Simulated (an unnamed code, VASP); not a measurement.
## Cross-check of TiSe2 between VASP and the unnamed code

Aim: how closely do two programs agree when they are given the same cell, functional and k mesh? The cell is taken from a series of runs on this material, whose earlier steps may have relaxed, scaled, displaced or heated it; both programs get it as it stands.

Main program and level: unnamed code; plane waves, with VASP 6.6.1 beside it; LDA.

**1. Set-up**

The structure is trigonal, space group P-3m1 (No. 164). Conventional cell: a = 3.447 Å, b = 3.447 Å, c = 5.746 Å, α = 90.00°, β = 90.00°, γ = 120.00°. Nearest to Ti lie 6 Se at 2.51 Å. Se has 3 Ti at 2.51 Å nearest. Farther neighbours and most contacts between anions are not listed.

Coordinates:

```xyz
3
Lattice="3.4466 0.0000 0.0000 -1.7233 2.9849 0.0000 0.0000 0.0000 5.7464" Properties=species:S:1:pos:R:3 pbc="T T T"
Ti    0.0000    0.0000    0.0000
Se    0.0000    1.9899    1.5234
Se    1.7233    0.9950    4.2230
```

**2. VASP: zone-centre phonons, LDA**

Second derivatives magnify differences that forces hide, and they need a tight electronic threshold.

Lines of VASP's logs that name or quote its potential files are left out.

INCAR

```
SYSTEM = TiSe2
PREC = Accurate
ENCUT = 500
EDIFF = 1E-08
NELM = 120
ISMEAR = 0
SIGMA = 0.1
LREAL = .FALSE.
ALGO = Normal
GGA = CA
NBANDS = 18
LASPH = .TRUE.
LORBIT = 11
LWAVE = .FALSE.
LCHARG = .FALSE.
ISIF = 2
IBRION = 8
GGA_COMPAT = .FALSE.
KPAR = 2
```

POSCAR

```
TiSe2
1.0
    3.4466346668      0.0000000000      0.0000000000
   -1.7233173334      2.9848731790      0.0000000000
    0.0000000000      0.0000000000      5.7463827410
Ti Se
1 2
Direct
    0.0000000000      0.0000000000      0.0000000000
    0.3333333333      0.6666666667      0.2651054740
    0.6666666667      0.3333333333      0.7348945260
```

KPOINTS

```
Automatic mesh
0
Gamma
9 9 4
0 0 0
```

Potentials, in the order of the species: Ti_sv and Se (LDA family, release 64).

Launch:

```bash
> mpirun -np 2 vasp_std
```

Numbers of over 12 decimals in the logs are rounded to 6 here.

Output:

```text
[banner, memory and clock lines left out]
running    2 mpi-ranks, on    1 nodes
 distrk:  each k-point on    1 cores,    2 groups
 distr:  one band on    1 cores,    1 groups

 POSCAR found type information on POSCAR TiSe
 POSCAR found :  2 types and       3 ions
 LDA part: xc-table for (Slater(with rela. corr.)+CA(PZ))
 , standard interpolation
 POSCAR, INCAR and KPOINTS ok, starting setup
 FFT: planning ... GRIDC
 FFT: planning ... GRID_SOFT
 FFT: planning ... GRID
 WAVECAR not read
 entering main loop
       N       E                     dE             d eps       ncg     rms          rms(c)
DAV:   1     0.193732670102E+03    0.19373E+03   -0.11290E+04  1548   0.129E+03
DAV:   2    -0.413191441498E+01   -0.19786E+03   -0.19295E+03  1664   0.335E+02
DAV:   3    -0.223337645003E+02   -0.18202E+02   -0.17766E+02  2260   0.945E+01
DAV:   4    -0.230074634454E+02   -0.67370E+00   -0.67210E+00  1944   0.170E+01
DAV:   5    -0.230298196546E+02   -0.22356E-01   -0.22350E-01  2326   0.286E+00    0.127E+01
DAV:   6    -0.218745524549E+02    0.11553E+01   -0.31776E+01  1784   0.428E+01    0.103E+01
DAV:   7    -0.205743321953E+02    0.13002E+01   -0.19603E+01  1968   0.308E+01    0.482E+00
DAV:   8    -0.203748308538E+02    0.19950E+00   -0.22048E+00  1788   0.117E+01    0.162E+00
DAV:   9    -0.203455027389E+02    0.29328E-01   -0.21067E-01  1800   0.376E+00    0.434E-01
DAV:  10    -0.203454766698E+02    0.26069E-04   -0.14498E-02  1910   0.103E+00    0.200E-01
DAV:  11    -0.203457274261E+02   -0.25076E-03   -0.70226E-03  2322   0.567E-01    0.162E-01
DAV:  12    -0.203453368295E+02    0.39060E-03   -0.19457E-03  2082   0.299E-01    0.310E-02
DAV:  13    -0.203453440229E+02   -0.71933E-05   -0.33284E-05  1748   0.513E-02    0.172E-02
DAV:  14    -0.203453387657E+02    0.52572E-05   -0.26449E-05  2286   0.352E-02    0.411E-03
DAV:  15    -0.203453387771E+02   -0.11390E-07   -0.78821E-07  1738   0.545E-03    0.213E-03
DAV:  16    -0.203453387441E+02    0.32931E-07   -0.13695E-07  1820   0.262E-03    0.440E-04
DAV:  17    -0.203453387429E+02    0.12124E-08   -0.76170E-09  1030   0.708E-04
   1 F= -.20345339E+02 E0= -.20343448E+02  d E =-.378114E-02
 Linear response reoptimize wavefunctions to high precision
DAV:   1    -0.203453387430E+02   -0.11323E-09   -0.12998E-09  1142   0.336E-04
DAV:   2    -0.203453387430E+02    0.63665E-11   -0.16211E-10   932   0.116E-04
 Linear response DOF=           4
 Linear response progress:
  Degree of freedom:   1/  4
       N       E                     dE             d eps       ncg     rms          rms(c)
RMM:   1    -0.705473917301E+00   -0.70547E+00    0.14646E+01  3449   0.127E+02
RMM:   2    -0.675115332068E+00    0.30359E-01   -0.33419E-01  5792   0.472E+00    0.217E-01
RMM:   3    -0.672280037236E+00    0.28353E-02   -0.23954E-02  6621   0.105E+00    0.106E-01
RMM:   4    -0.672496024558E+00   -0.21599E-03   -0.14679E-02  7771   0.482E-01    0.325E-02
RMM:   5    -0.673799272544E+00   -0.13032E-02   -0.87958E-04  7864   0.165E-01    0.113E-02
RMM:   6    -0.674137254236E+00   -0.33798E-03   -0.26195E-04  8424   0.722E-02    0.386E-03
RMM:   7    -0.674163533985E+00   -0.26280E-04   -0.58934E-05  8310   0.334E-02    0.210E-03
RMM:   8    -0.674208568861E+00   -0.45035E-04   -0.21752E-05  8745   0.168E-02    0.662E-04
RMM:   9    -0.674222850435E+00   -0.14282E-04   -0.13876E-05  8773   0.846E-03    0.168E-04
RMM:  10    -0.674222182971E+00    0.66746E-06   -0.91002E-06  8910   0.504E-03    0.133E-04
RMM:  11    -0.674225888111E+00   -0.37051E-05   -0.76442E-06  8557   0.334E-03    0.446E-05
RMM:  12    -0.674227049102E+00   -0.11610E-05   -0.54266E-06  8847   0.237E-03    0.289E-05
RMM:  13    -0.674227131590E+00   -0.82488E-07   -0.45688E-06  8979   0.180E-03    0.224E-05
RMM:  14    -0.674228733516E+00   -0.16019E-05   -0.35088E-06  8115   0.147E-03    0.282E-05
RMM:  15    -0.674227795017E+00    0.93850E-06   -0.29951E-06  8432   0.124E-03    0.174E-05
RMM:  16    -0.674227926776E+00   -0.13176E-06   -0.24662E-06  8841   0.106E-03    0.209E-05
RMM:  17    -0.674228000358E+00   -0.73582E-07   -0.20911E-06  9014   0.934E-04    0.299E-05
RMM:  18    -0.674228334362E+00   -0.33400E-06   -0.17522E-06  7905   0.850E-04    0.224E-05
RMM:  19    -0.674228349985E+00   -0.15623E-07   -0.15491E-06  8617   0.769E-04    0.229E-05
RMM:  20    -0.674228405270E+00   -0.55286E-07   -0.13382E-06  8859   0.705E-04    0.261E-05
 first order change of Fermi-energy   0.37728E-03
 force on displaced ion       1 direction 1 :  -5.452   0.000   0.000
 Linear response progress:
  Degree of freedom:   2/  4
       N       E                     dE             d eps       ncg     rms          rms(c)
RMM:   1    -0.734454875708E+00   -0.73445E+00    0.20447E+01  1556   0.130E+02
RMM:   2    -0.702711556567E+00    0.31743E-01   -0.30546E-01  2544   0.437E+00    0.234E-01
RMM:   3    -0.700805337175E+00    0.19062E-02   -0.28034E-02  2967   0.102E+00    0.117E-01
RMM:   4    -0.701174782334E+00   -0.36945E-03   -0.17594E-02  3352   0.457E-01    0.453E-02
RMM:   5    -0.702149581387E+00   -0.97480E-03   -0.87704E-04  3494   0.152E-01    0.212E-02
RMM:   6    -0.702675310489E+00   -0.52573E-03   -0.27142E-04  3426   0.703E-02    0.696E-03
RMM:   7    -0.702740101438E+00   -0.64791E-04   -0.97378E-05  3455   0.357E-02    0.279E-03
RMM:   8    -0.702788022644E+00   -0.47921E-04   -0.57194E-05  3741   0.205E-02    0.905E-04
RMM:   9    -0.702777264036E+00    0.10759E-04   -0.42093E-05  3619   0.126E-02    0.427E-04
RMM:  10    -0.702786570507E+00   -0.93065E-05   -0.21937E-05  3745   0.895E-03    0.240E-04
RMM:  11    -0.702791122326E+00   -0.45518E-05   -0.20630E-05  3688   0.677E-03    0.193E-04
RMM:  12    -0.702793650150E+00   -0.25278E-05   -0.15446E-05  3656   0.541E-03    0.978E-05
RMM:  13    -0.702791060104E+00    0.25900E-05   -0.11266E-05  3750   0.443E-03    0.100E-04
RMM:  14    -0.702791406593E+00   -0.34649E-06   -0.88644E-06  3770   0.373E-03    0.113E-04
[...]
RMM:  18    -0.702792220142E+00   -0.12807E-06   -0.58194E-06  3544   0.220E-03    0.234E-04
RMM:  19    -0.702792325065E+00   -0.10492E-06   -0.49568E-06  3920   0.196E-03    0.261E-04
RMM:  20    -0.702792448399E+00   -0.12333E-06   -0.32993E-06  3616   0.178E-03    0.274E-04
RMM:  21    -0.702792529056E+00   -0.80657E-07   -0.26274E-06  3873   0.161E-03    0.303E-04
RMM:  22    -0.702792604912E+00   -0.75856E-07   -0.17132E-06  3742   0.147E-03    0.329E-04
RMM:  23    -0.702792660494E+00   -0.55583E-07   -0.15032E-06  3802   0.134E-03    0.349E-04
RMM:  24    -0.702792713262E+00   -0.52767E-07   -0.80312E-07  3652   0.123E-03    0.368E-04
RMM:  25    -0.702792749703E+00   -0.36441E-07   -0.75967E-07  3562   0.113E-03    0.384E-04
 first order change of Fermi-energy   0.69382E-03
 force on displaced ion       1 direction 3 :   0.000  -0.000 -14.439
 Linear response progress:
  Degree of freedom:   3/  4
       N       E                     dE             d eps       ncg     rms          rms(c)
RMM:   1    -0.811199714079E-01   -0.81120E-01   -0.12238E-02 14390   0.153E+00
RMM:   2    -0.758729036221E-01    0.52471E-02   -0.43258E-03 11068   0.395E-01    0.774E-02
RMM:   3    -0.761378466796E-01   -0.26494E-03   -0.12479E-03 13145   0.154E-01    0.431E-02
RMM:   4    -0.765094051832E-01   -0.37156E-03   -0.37821E-04 13329   0.864E-02    0.843E-03
RMM:   5    -0.765173003855E-01   -0.78952E-05   -0.11152E-04 14797   0.370E-02    0.533E-03
RMM:   6    -0.765269668644E-01   -0.96665E-05   -0.21173E-05 14176   0.159E-02    0.205E-03
RMM:   7    -0.765272680172E-01   -0.30115E-06   -0.53113E-06 14199   0.784E-03    0.152E-03
RMM:   8    -0.765275692675E-01   -0.30125E-06   -0.31079E-06 14469   0.388E-03    0.664E-04
RMM:   9    -0.765293184957E-01   -0.17492E-05   -0.51387E-07 15093   0.206E-03    0.124E-04
RMM:  10    -0.765286796905E-01    0.63881E-06    0.33270E-07 15144   0.106E-03    0.130E-04
RMM:  11    -0.765289901107E-01   -0.31042E-06   -0.52524E-07 15120   0.608E-04    0.196E-05
RMM:  12    -0.765289397408E-01    0.50370E-07    0.13705E-08 15695   0.360E-04    0.124E-05
RMM:  13    -0.765289309965E-01    0.87443E-08   -0.29222E-07 15605   0.232E-04    0.916E-06
RMM:  14    -0.765289532282E-01   -0.22232E-07   -0.47713E-08 15346   0.171E-04    0.617E-06
RMM:  15    -0.765289446088E-01    0.86195E-08   -0.77466E-08 15359   0.136E-04    0.317E-06
 first order change of Fermi-energy   0.13259E-03
 force on displaced ion       2 direction 1 :  -4.480   0.001   0.002
 Linear response progress:
  Degree of freedom:   4/  4
       N       E                     dE             d eps       ncg     rms          rms(c)
RMM:   1    -0.108333114732E+00   -0.10833E+00    0.73154E-03  3755   0.167E+00
RMM:   2    -0.101852478308E+00    0.64806E-02   -0.42474E-03  3076   0.400E-01    0.125E-01
RMM:   3    -0.102094314362E+00   -0.24184E-03   -0.11986E-03  3039   0.219E-01    0.112E-01
RMM:   4    -0.102108322636E+00   -0.14008E-04   -0.55480E-04  3180   0.148E-01    0.591E-02
RMM:   5    -0.102279646843E+00   -0.17132E-03   -0.17160E-04  3562   0.659E-02    0.142E-02
RMM:   6    -0.102284397348E+00   -0.47505E-05   -0.50200E-05  3567   0.340E-02    0.667E-03
RMM:   7    -0.102286267773E+00   -0.18704E-05   -0.90970E-06  3774   0.152E-02    0.441E-03
RMM:   8    -0.102283853807E+00    0.24140E-05   -0.41029E-06  3557   0.827E-03    0.121E-03
RMM:   9    -0.102287242589E+00   -0.33888E-05   -0.42880E-06  3644   0.408E-03    0.739E-04
RMM:  10    -0.102287221553E+00    0.21036E-07    0.17934E-06  3773   0.204E-03    0.372E-04
RMM:  11    -0.102287252853E+00   -0.31299E-07   -0.16356E-06  3624   0.128E-03    0.239E-04
RMM:  12    -0.102287111506E+00    0.14135E-06   -0.14866E-07  3716   0.774E-04    0.176E-04
RMM:  13    -0.102287109129E+00    0.23767E-08   -0.12066E-07  3776   0.444E-04    0.856E-05
RMM:  14    -0.102287090807E+00    0.18322E-07   -0.99920E-08  3870   0.285E-04    0.425E-05
RMM:  15    -0.102287073323E+00    0.17484E-07   -0.11235E-07  3870   0.194E-04    0.155E-05
RMM:  16    -0.102287068104E+00    0.52190E-08   -0.68652E-08  3929   0.138E-04    0.131E-05
 first order change of Fermi-energy  -0.60726E-01
 force on displaced ion       2 direction 3 :  -0.000   0.000  -9.949
 Linear response finished
```

From OUTCAR (step 2):

```text
ion  position               nearest neighbor table
   1  0.000  0.000  0.000-   2 2.51   3 2.51   2 2.51   3 2.51   3 2.51   2 2.51
   2  0.333  0.667  0.265-   1 2.51   1 2.51   1 2.51
   3  0.667  0.333  0.735-   1 2.51   1 2.51   1 2.51

  LATTYP: Found a hexagonal cell.
 ALAT       =     3.4466346668
 C/A-ratio  =     1.6672445143

 Subroutine GETGRP returns: Found 12 space group operations
 (whereof 12 operations were pure point group operations)

The static configuration has the point symmetry D_3d.

 Found     43 irreducible k-points:

   k-points           NKPTS =     43   k-points in BZ     NKDIM =     43   number of bands    NBANDS=     18

   dimension x,y,z NGX =    28 NGY =   28 NGZ =   42
   dimension x,y,z NGXF=    56 NGYF=   56 NGZF=   84

   ENCUT  =  500.0 eV  36.75 Ry    6.06 a.u.   6.28  6.28 10.48*2*pi/ulx,y,z

   NELECT =      24.0000    total number of electrons

 k-points in reciprocal lattice and weights: Automatic mesh
   0.00000000  0.00000000  0.00000000       0.003
   0.11111111  0.00000000  0.00000000       0.019
   0.22222222  0.00000000  0.00000000       0.019
   0.33333333  0.00000000  0.00000000       0.019
   0.44444444  0.00000000  0.00000000       0.019
   0.11111111  0.11111111  0.00000000       0.019
   0.22222222  0.11111111  0.00000000       0.037
   0.33333333  0.11111111  0.00000000       0.037
   0.44444444  0.11111111  0.00000000       0.019
[...]
0.33333333  0.22222222  0.50000000       0.037
   0.33333333  0.33333333  0.50000000       0.006

 average (electrostatic) potential at core
       1 -75.5759       2 -58.4363       3 -58.4363

  Total        0.1763357      0.1763357      0.4628745     -0.0000000      0.0000000      0.0000000
  in kB        4.7789803      4.7789803     12.5446399     -0.0000000      0.0000000      0.0000000
  external PRESSURE =       7.3675335 kB  Pullay stress =       0.0000000 kB

  energy-cutoff  :      500.00
  volume of cell :       59.12
      direct lattice vectors                 reciprocal lattice vectors
     3.446634667  0.000000000  0.000000000     0.290138090  0.167511305  0.000000000
    -1.723317333  2.984873179  0.000000000     0.000000000  0.335022609  0.000000000
     0.000000000  0.000000000  5.746382741     0.000000000  0.000000000  0.174022519

 POSITION                                       TOTAL-FORCE (eV/Angst)
 -----------------------------------------------------------------------------------
      0.00000      0.00000      0.00000         0.000000      0.000000      0.000000
     -0.00000      1.98992      1.52340        -0.000000      0.000000      0.124409
      1.72332      0.99496      4.22299         0.000000     -0.000000     -0.124409
 -----------------------------------------------------------------------------------
    total drift:                                0.000000     -0.000000      0.000000

 Eigenvectors and eigenvalues of the dynamical matrix
 ----------------------------------------------------

   1 f  =    9.798244 THz    61.564182 2PiTHz  326.834234 cm-1    40.522262 meV
             X         Y         Z           dx          dy          dz
      0.000000  0.000000  0.000000     0.000000   -0.000000   -0.876178
     -0.000000  1.989915  1.523398     0.000000   -0.000000    0.340816
      1.723317  0.994958  4.222985    -0.000000    0.000000    0.340816

   2 f  =    6.267837 THz    39.381981 2PiTHz  209.072535 cm-1    25.921679 meV
             X         Y         Z           dx          dy          dz
      0.000000  0.000000  0.000000     0.000000   -0.000000   -0.000000
     -0.000000  1.989915  1.523398     0.000000    0.000000    0.707107
      1.723317  0.994958  4.222985    -0.000000    0.000000   -0.707107

   3 f  =    6.021118 THz    37.831798 2PiTHz  200.842864 cm-1    24.901330 meV
             X         Y         Z           dx          dy          dz
      0.000000  0.000000  0.000000    -0.876156   -0.000023   -0.000000
     -0.000000  1.989915  1.523398     0.340845    0.000009    0.000000
      1.723317  0.994958  4.222985     0.340845    0.000009   -0.000000

   4 f  =    6.021118 THz    37.831798 2PiTHz  200.842864 cm-1    24.901330 meV
             X         Y         Z           dx          dy          dz
      0.000000  0.000000  0.000000     0.000023   -0.876156   -0.000000
     -0.000000  1.989915  1.523398    -0.000009    0.340845   -0.000000
      1.723317  0.994958  4.222985    -0.000009    0.340845   -0.000000

   5 f  =    4.394588 THz    27.612008 2PiTHz  146.587663 cm-1    18.174546 meV
             X         Y         Z           dx          dy          dz
      0.000000  0.000000  0.000000    -0.000000    0.000000   -0.000000
     -0.000000  1.989915  1.523398    -0.707107   -0.000005    0.000000
      1.723317  0.994958  4.222985     0.707107    0.000005   -0.000000

   6 f  =    4.394588 THz    27.612008 2PiTHz  146.587663 cm-1    18.174546 meV
             X         Y         Z           dx          dy          dz
      0.000000  0.000000  0.000000    -0.000000   -0.000000    0.000000
     -0.000000  1.989915  1.523398    -0.000005    0.707107    0.000000
      1.723317  0.994958  4.222985     0.000005   -0.707107    0.000000

   7 f/i=    0.002159 THz     0.013565 2PiTHz    0.072014 cm-1     0.008929 meV
             X         Y         Z           dx          dy          dz
      0.000000  0.000000  0.000000    -0.028192    0.481202   -0.000000
     -0.000000  1.989915  1.523398    -0.036234    0.618476   -0.000000
      1.723317  0.994958  4.222985    -0.036234    0.618476   -0.000000

   8 f/i=    0.002159 THz     0.013565 2PiTHz    0.072014 cm-1     0.008929 meV
             X         Y         Z           dx          dy          dz
      0.000000  0.000000  0.000000    -0.481202   -0.028192    0.000000
     -0.000000  1.989915  1.523398    -0.618476   -0.036234    0.000000
      1.723317  0.994958  4.222985    -0.618476   -0.036234    0.000000

   9 f/i=    0.003962 THz     0.024895 2PiTHz    0.132164 cm-1     0.016386 meV
             X         Y         Z           dx          dy          dz
      0.000000  0.000000  0.000000     0.000000    0.000000    0.481987
     -0.000000  1.989915  1.523398     0.000000    0.000000    0.619552
      1.723317  0.994958  4.222985     0.000000    0.000000    0.619552

 ELASTIC MODULI CONTR FROM IONIC RELAXATION (kBar)
 Direction    XX          YY          ZZ          XY          YZ          ZX
 --------------------------------------------------------------------------------
 XX        -350.8301   -211.3207   -522.0276      0.0000    212.8474     -0.0000
 YY        -211.3207   -350.8301   -522.0276     -0.0000   -212.8474      0.0000
 ZZ        -522.0276   -522.0276   -969.5364      0.0000     -0.0000     -0.0000
 XY           0.0000     -0.0000      0.0000    -69.7547     -0.0000    192.5445
 YZ         212.8474   -212.8474     -0.0000     -0.0000   -649.4762      0.0000
 ZX          -0.0000      0.0000     -0.0000    192.5445      0.0000   -531.4821
 --------------------------------------------------------------------------------
```

This run has no spin polarisation, so a moment on Ti, if there is one, isn't seen. The k-mesh is coarse for a metal.

[end of part 1 of 2]

[Lines on the potential files, build, host, timing and source positions are cut from VASP's logs without a mark.]

[Logs are printed without paths, hosts, clocks, repeated set-up lines and the standing remarks that a program may print on its own settings, such as how far it seeks lower states.]

[Hosts, paths, dates, database ids (printed as entryN), source tags and the programs' standing remarks are cut or masked in the printed files.]

[VASP runs that did not converge can be left out without a line of their own.]
